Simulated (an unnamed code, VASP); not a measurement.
# MoSe2: VASP beside the unnamed code, part 2 of 2

Wanted: the spread between two codes on one cell, functional and k mesh. The cell is taken from a series of runs on this material, whose earlier steps may have relaxed, scaled, displaced or heated it; both programs get it as it stands.

VASP 6.6.1 and the unnamed code.

So far: Starting point; VASP: dielectric response, LDA.

### Step 3. The unnamed code: dielectric response, LDA

Level of this step: the unnamed code beside VASP: Kohn-Sham DFT, plane waves, LDA (unnamed code).

The unnamed code runs on its default PAW (the set named soft_2) files.

The same cell, functional (in two slightly different forms) and mesh now go to the unnamed code, which takes its cutoff from its data sets.

File input.yaml:

```yaml
crystal:
  lattice:
    - [3.288, 0.0, 0.0]
    - [-1.644, 2.8474915276, 0.0]
    - [0.0, 0.0, 12.9]
  atoms:
    - { symbol: Mo, position: [0.3333333333, 0.6666666667, 0.25] }
    - { symbol: Mo, position: [0.6666666667, 0.3333333333, 0.75] }
    - { symbol: Se, position: [0.3333333333, 0.6666666667, 0.6224950393] }
    - { symbol: Se, position: [0.6666666667, 0.3333333333, 0.1224950393] }
    - { symbol: Se, position: [0.3333333333, 0.6666666667, 0.8775049607] }
    - { symbol: Se, position: [0.6666666667, 0.3333333333, 0.3775049607] }
kpoints:
  mp_grid: { grid: [9, 9, 2] }
hamiltonian:
  xc: lda
scf:
  occupations: { method: fixed }
dielectric: {}
```

Launch:

```
> dft run input.yaml --threads 3 --pin off --max-ram 92160MiB --backend cuda --devices 1 --max-vram 13GiB --events-out ev --progress --plain --runs-dir out
```

Numbers of over 12 decimals in the logs are rounded to 6 here.

The log of the run:

```text
GPUs: using 1 of 1 available (devices: 1).
Engine: dft, x86_64-unknown-linux-gnu
Pseudopotentials: kind: paw
Pseudopotential: Mo, paw, valence charge 14, recommended cutoff 420 eV (normal), Mo.paw
Pseudopotential: Se, paw, valence charge 16, recommended cutoff 420 eV (normal), Se.paw
Functional definition: SPW92
  exchange = slater_x
  correlation = pw_c
device memory: the entry about to start is reckoned to put 2.8 GiB on a device that reports 48.6 GiB free (of which the cap on the GPU budget leaves the run 13.0 GiB)
GPU FFT provider: cuFFT
GPU libraries: cuBLAS 13.8.2, cuFFT 12.4.0, cuSOLVER 12.3.4
Crystal: 6 atoms, lattice volume = 120.777 Å³
Basis set: ecut = 420 eV, 2395 PW (Γ), exchange–correlation on 48×48×180 points (8 copies of the dense FFT grid, shifted against one another)
Bands: 56, of which v1, the nominal top of the filled ones, is band 46 counted from 1 (45 counted from 0)
Symmetry: 24 space group operations
k-points: 50 of 162 (irreducible under 2 space group operations, time reversal used)
Non-local potential: Mo, projectors of the file, l = 0: 3, l = 1: 2, l = 2: 2, l = 3: 1
Non-local potential: Se, projectors of the file, l = 0: 2, l = 1: 2, l = 2: 3, l = 3: 1
PAW form: soft (Blöchl's): semilocal exchange-correlation on the pseudo side does not see the compensation charge
PAW frozen core: Mo, regenerated for the run's functional, and the local potential with it (the file was generated under x = pbe(κ = 0.804, μ = 0.219515), c = pbe(β = 0.066725))
PAW frozen core: Se, regenerated for the run's functional, and the local potential with it (the file was generated under x = pbe(κ = 0.804, μ = 0.219515), c = pbe(β = 0.066725))
PAW one-centre angular grid: Mo, 590 points (default); XC on 64 Gauss nodes
PAW one-centre angular grid: Se, 590 points (default); XC on 64 Gauss nodes
Initial density: superposition of atomic densities (neutral atoms: chi_scale 0, normalization atom), corrected by the library's trained network
Initial wavefunctions: pseudopotential atomic-orbital guess
GPU buffer pool allocated for 51840 grid points (all kernels)
GPU transforms: local potential and band sums: pruned to the plane-wave sphere, on 24×24×90
Functional: x = slater, c = lda
SCF iter   1: F=—  HF=-31223.094402 eV  |F-HF|=—  |Δ(HF+E_count)|=         —  Δρ=7.40e-3  dr2=3.99e-2  ethr=1.77e-3  ⟨swp⟩=4.9  Hψ=8519  notcnv=0  defer=314
preconditioner: auto → Resta (q_TF=auto, 2.607 Å⁻¹)  ε∞=6.5  [insulator: Δε(μ)=0.883 eV  Ē_g=8.678 eV  n_scr=40 (ndim 8)  ℏωp=20.3 eV  f_vac=0.044  ε∞_Penn≈6.5]
SCF iter   2: F=—  HF=-31223.093870 eV  |F-HF|=—  |Δ(HF+E_count)|=   5.31e-4  Δρ=3.81e-3  dr2=8.59e-3  ethr=4.34e-5  ⟨swp⟩=2.0  Hψ=4061  notcnv=0  defer=398
SCF iter   3: F=—  HF=-31223.093956 eV  |F-HF|=—  |Δ(HF+E_count)|=   8.56e-5  Δρ=2.05e-3  dr2=2.30e-3  ethr=9.33e-6  ⟨swp⟩=2.7  Hψ=3787  notcnv=0  defer=398
SCF iter   4: F=—  HF=-31223.094117 eV  |F-HF|=—  |Δ(HF+E_count)|=   1.62e-4  Δρ=2.56e-4  dr2=5.60e-5  ethr=2.50e-6  ⟨swp⟩=2.1  Hψ=3467  notcnv=0  defer=264
SCF iter   5: F=—  HF=-31223.094012 eV  |F-HF|=—  |Δ(HF+E_count)|=   1.05e-4  Δρ=1.02e-4  dr2=1.74e-5  ethr=6.09e-8  ⟨swp⟩=2.0  Hψ=4856  notcnv=0  defer=100
SCF iter   6: F=—  HF=-31223.094013 eV  |F-HF|=—  |Δ(HF+E_count)|=   9.99e-7  Δρ=2.44e-5  dr2=1.39e-6  ethr=1.89e-8  ⟨swp⟩=3.0  Hψ=5257  notcnv=0  defer=100
SCF iter   7: F=—  HF=-31223.094194 eV  |F-HF|=—  |Δ(HF+E_count)|=   1.80e-4  Δρ=5.92e-6  dr2=1.02e-7  ethr=1.51e-9  ⟨swp⟩=2.0  Hψ=3300  notcnv=0  defer=100
SCF iter   8: F=—  HF=-31223.094194 eV  |F-HF|=—  |Δ(HF+E_count)|=   1.96e-8  Δρ=1.24e-6  dr2=2.22e-9  ethr=1.11e-10  ⟨swp⟩=2.0  Hψ=3539  notcnv=0  defer=100
SCF iter   9: F=-31223.094194 eV  HF=-31223.094194 eV  |F-HF|=7.28e-12  |Δ(HF+E_count)|=  2.80e-10  Δρ=2.31e-7  dr2=8.03e-11  ethr=1.00e-12  ⟨swp⟩=8.8  Hψ=10527  notcnv=0
SCF 1 converged in 9 iterations: F = -31223.094194 eV  dr2 = 8.03e-11
  greatest PAW one-centre occupation: 1.000 electrons in one spin orbital (limit 2), on the Se atom at site 5 (counted from 0), in its partial waves of l = 2
the response reads at least the filled bands of the reference SCF and the lowest empty band at each k-point, and that SCF's band table does not vouch for those bands. The notice of the band table in this run's record says why
device memory: the entry about to start is reckoned to put 0.8 GiB on a device that reports 53.9 GiB free (of which the cap on the GPU budget leaves the run 12.9 GiB)
NSCF: frozen V_eff on 1 k-points
device memory: the entry about to start is reckoned to put 0.8 GiB on a device that reports 53.9 GiB free (of which the cap on the GPU budget leaves the run 12.9 GiB)
NSCF: frozen V_eff on 1 k-points
device memory: the entry about to start is reckoned to put 0.8 GiB on a device that reports 53.9 GiB free (of which the cap on the GPU budget leaves the run 12.9 GiB)
NSCF: frozen V_eff on 1 k-points
device memory: the entry about to start is reckoned to put 0.8 GiB on a device that reports 53.9 GiB free (of which the cap on the GPU budget leaves the run 12.9 GiB)
NSCF: frozen V_eff on 1 k-points
device memory: the entry about to start is reckoned to put 0.1 GiB (of the 0.3 GiB reckoned in all, the device holds 0.2 GiB already) on a device that reports 53.9 GiB free (of which the cap on the GPU budget leaves the run 12.9 GiB)
device memory: the entry about to start is reckoned to put 2.2 GiB (of the 2.4 GiB reckoned in all, the device holds 0.2 GiB already) on a device that reports 53.9 GiB free (of which the cap on the GPU budget leaves the run 12.9 GiB)
DFPT response loops at Γ: preconditioner auto → Resta (q_TF=auto, 2.607 Å⁻¹)  ε∞=8.3 (no band partly filled); β = 1.00, the filter's whole step (`scf.mixing.beta` (0.50) is not read by the response loops at its default; to damp them type it under 1.00, their step now; it binds the ground state too); Broyden in place of MSR1
── the response to a field inside a basis, on 12×12×4 k-points: an SCF that follows is theirs, and a resumed run solves both again ──
device memory: the entry about to start is reckoned to put 0.6 GiB on a device that reports 43.4 GiB free (of which the cap on the GPU budget leaves the run 12.9 GiB)
GPU FFT provider: cuFFT
GPU libraries: cuBLAS 13.8.2, cuFFT 12.4.0, cuSOLVER 12.3.4
Bands: 47, of which v1, the nominal top of the filled ones, is band 46 counted from 1 (45 counted from 0)
k-points: 84 of 576 (irreducible under 8 space group operations)
Initial density: handed on by an earlier stage of this run
Initial wavefunctions: pseudopotential atomic-orbital guess (no wavefunctions were taken with the density)
GPU buffer pool allocated for 51840 grid points (all kernels)
GPU transforms: band sums: pruned to the plane-wave sphere, on 24×24×90
Eigensolver: Dense (84 Hₖ)
SCF iter   1: F=—  HF=-31222.853137 eV  |F-HF|=—  |Δ(HF+E_count)|=         —  Δρ=4.19e-4  dr2=1.01e-4  ethr=1.00e-1
preconditioner: auto → Resta (q_TF=auto, 2.607 Å⁻¹)  ε∞=9.9  [insulator: Δε(μ)=0.864 eV  Ē_g=6.792 eV  n_scr=40 (ndim 8)  ℏωp=20.3 eV  f_vac=0.042  ε∞_Penn≈9.9]
SCF iter   2: F=—  HF=-31222.853153 eV  |F-HF|=—  |Δ(HF+E_count)|=   1.61e-5  Δρ=2.45e-4  dr2=4.03e-5  ethr=1.09e-7
SCF iter   3: F=—  HF=-31222.853162 eV  |F-HF|=—  |Δ(HF+E_count)|=   9.40e-6  Δρ=6.32e-5  dr2=9.17e-6  ethr=4.38e-8
SCF iter   4: F=—  HF=-31222.853161 eV  |F-HF|=—  |Δ(HF+E_count)|=   1.33e-6  Δρ=2.14e-5  dr2=4.25e-7  ethr=9.97e-9
SCF iter   5: F=-31222.853161 eV  HF=-31222.853161 eV  |F-HF|=1.44e-8  |Δ(HF+E_count)|=   6.07e-8  Δρ=3.33e-6  dr2=1.88e-8  ethr=4.62e-10
SCF 1 converged in 5 iterations: F = -31222.853161 eV  dr2 = 1.88e-8
  greatest PAW one-centre occupation: 1.000 electrons in one spin orbital (limit 2), on the Se atom at site 3 (counted from 0), in its partial waves of l = 2
device memory: the entry about to start is reckoned to put 0.1 GiB (of the 0.4 GiB reckoned in all, the device holds 0.3 GiB already) on a device that reports 43.8 GiB free (of which the cap on the GPU budget leaves the run 12.6 GiB)
device memory: the entry about to start is reckoned to put 3.4 GiB on a device that reports 44.3 GiB free (of which the cap on the GPU budget leaves the run 12.8 GiB)
DFPT response loops at Γ: mixed as the last ones told, above
SCF converged after 9 iterations
Free energy (F): -31223.094194 eV
Harris-Foulkes:  -31223.094194 eV  (|F-HF|=7.28e-12)
Internal energy: -31223.094194 eV  (E = F + TS)
E sigma→0 (E₀):  -31223.094194 eV
Fermi energy:    12.217388 eV
--- Per-component energies (eV) ---
  E_band       = -1658.115247
  E_kinetic    = 1364.237012
  E_local      = -11959.879866  (includes V_loc(G=0)·N_el)
  E_nonlocal   = -2059.173140
  E_hartree    = 5647.095113
  E_xc         = -782.258353
  E_vxc        = -855.230174  (∫ρ·V_xc dr)
  E_paw        = -13487.502696  (= ΣΔE_a)
  E_vpaw       = 557.742969  (= ΣTr[D̂ρ^β])
  E_aug_tail   = -0.002341  (compensation charges beyond the density's cutoff)
  E_ewald      = -9955.425004
  E_core_change = 9.815082  (= ΣΔE_core)
  E_smearing   = -0.000000  (= −TS)
  E_closure    = -0.000000  (closes the sum)
  Σ components = -31223.094194   (vs F -31223.094194, Δ=0.00e0)
--- Band table (eV; the first three rows and the last of 50) ---
  k-point 0: bands = [... 42 lower, 10.5826, 11.0945, 11.4137, 12.2174, 14.6550, 14.6550, 14.7170, 14.7170, ... 6 higher]
  k-point 1: bands = [... 42 lower, 10.5601, 10.5601, 12.0341, 12.0341, 14.6732, 14.6732, 14.6732, 14.6732, ... 6 higher]
  k-point 2: bands = [... 42 lower, 10.5955, 11.1228, 11.5887, 11.9155, 14.2739, 14.2786, 14.3860, 14.5472, ... 6 higher]
  k-point 49: bands = [... 42 lower, 10.3598, 10.3598, 11.1679, 11.1679, 13.4865, 13.4865, 14.0459, 14.0459, ... 6 higher]
--- Dielectric response (ions clamped): 3 representative field directions + reference, inside a basis on a mesh of 576 k-points (Σ response iterations 15) ---
  ε∞ (high-frequency dielectric tensor):
       16.688432     0.000000    -0.000000
        0.000000    16.688432     0.000000
       -0.000000     0.000000     7.972899
  Born effective charges Z* (e; rows j = field, columns β = displacement):
    site 0:
        -1.82631    0.00000    0.00000
        -0.00000   -1.82631    0.00000
         0.00000    0.00000   -1.09711
    site 1:
        -1.82631    0.00000    0.00000
        -0.00000   -1.82631    0.00000
         0.00000    0.00000   -1.09711
    site 2:
         0.91316    0.00000    0.00000
         0.00000    0.91316    0.00000
         0.00000    0.00000    0.54856
    site 3:
         0.91316   -0.00000    0.00000
         0.00000    0.91316   -0.00000
        -0.00000   -0.00000    0.54856
    site 4:
         0.91316   -0.00000   -0.00000
         0.00000    0.91316   -0.00000
        -0.00000   -0.00000    0.54856
    site 5:
         0.91316    0.00000   -0.00000
         0.00000    0.91316    0.00000
         0.00000    0.00000    0.54856
  Z* charge neutrality: 3.382e-2 e pre-enforcement
  solved inside a basis spanned on kpoints, on 12×12×4 k-points, its susceptibility summed on 14×14×4: ε∞ is read to err by 9.1e-2, Z* by 2.7e-2 e (field_mesh: kpoints solves on kpoints); Z* is corrected for what the basis lacks
```

Elapsed: 67 s, on 1 × NVIDIA H100 80GB HBM3 (shared by up to 6 runs) with 3 threads of AMD EPYC 7R13 (Zen 3), shared host; peak memory 3.3 GiB.

In the SCF lines HF is the Harris–Foulkes energy and dr2 the Hartree energy of the density residual, in eV; the loop may stop once dr2 is under the threshold and the program's other checks hold. Hψ counts applications of the Hamiltonian.

### Step 4. Differences

Known differences besides the potentials themselves: fixed occupations in the unnamed code, narrow Gaussian smearing in VASP; VASP's response is taken on the typed mesh, the unnamed code refines its own for the field response alone; the data sets hold 92 valence electrons in the unnamed code (on its default PAW (the set named soft_2) files) and 52 in VASP; the cutoff is 420 eV in the unnamed code and 400 eV in VASP; VASP's log shows a relativistic correction to its local exchange, the unnamed code's none. Total energies have different zeros and are not compared.

Both answers:

| quantity | unnamed code | VASP | difference |
| --- | --- | --- | --- |
| ε∞ xx | 16.69 | 16.78 | -0.52 % |
| ε∞ yy | 16.69 | 16.78 | -0.52 % |
| ε∞ zz | 7.97 | 8.07 | -1.25 % |
| Born charge of Mo1 (mean of the diagonal) (e) | -1.58 | -1.59 | +0.01 |
| Born charge of Se3 (mean of the diagonal) (e) | 0.79 | 0.80 | 0.00 |

### Step 5. What came out

```yaml
difference_in_eps_infinity_zz_dielectric_response_lda: -1.2 %
```

The difference in ε∞ zz is -1.2 % (dielectric response, LDA), within the 5 % picked in this series as the mark of a large difference. The data sets hold unlike numbers of valence electrons (92 in the unnamed code and 52 in VASP), so part of the differences may come from the potentials. Such differences can come from data sets, numerical settings and the points named under the comparisons, not from the functional's error against experiment.

[Lines on the potential files, build, host, timing and source positions are cut from VASP's logs without a mark.]

[Logs are printed without paths, hosts, clocks, repeated set-up lines and the standing remarks that a program may print on its own settings, such as how far it seeks lower states.]

[Hosts, paths, dates, database ids (printed as entryN), source tags and the programs' standing remarks are cut or masked in the printed files.]

[VASP runs that did not converge can be left out without a line of their own.]
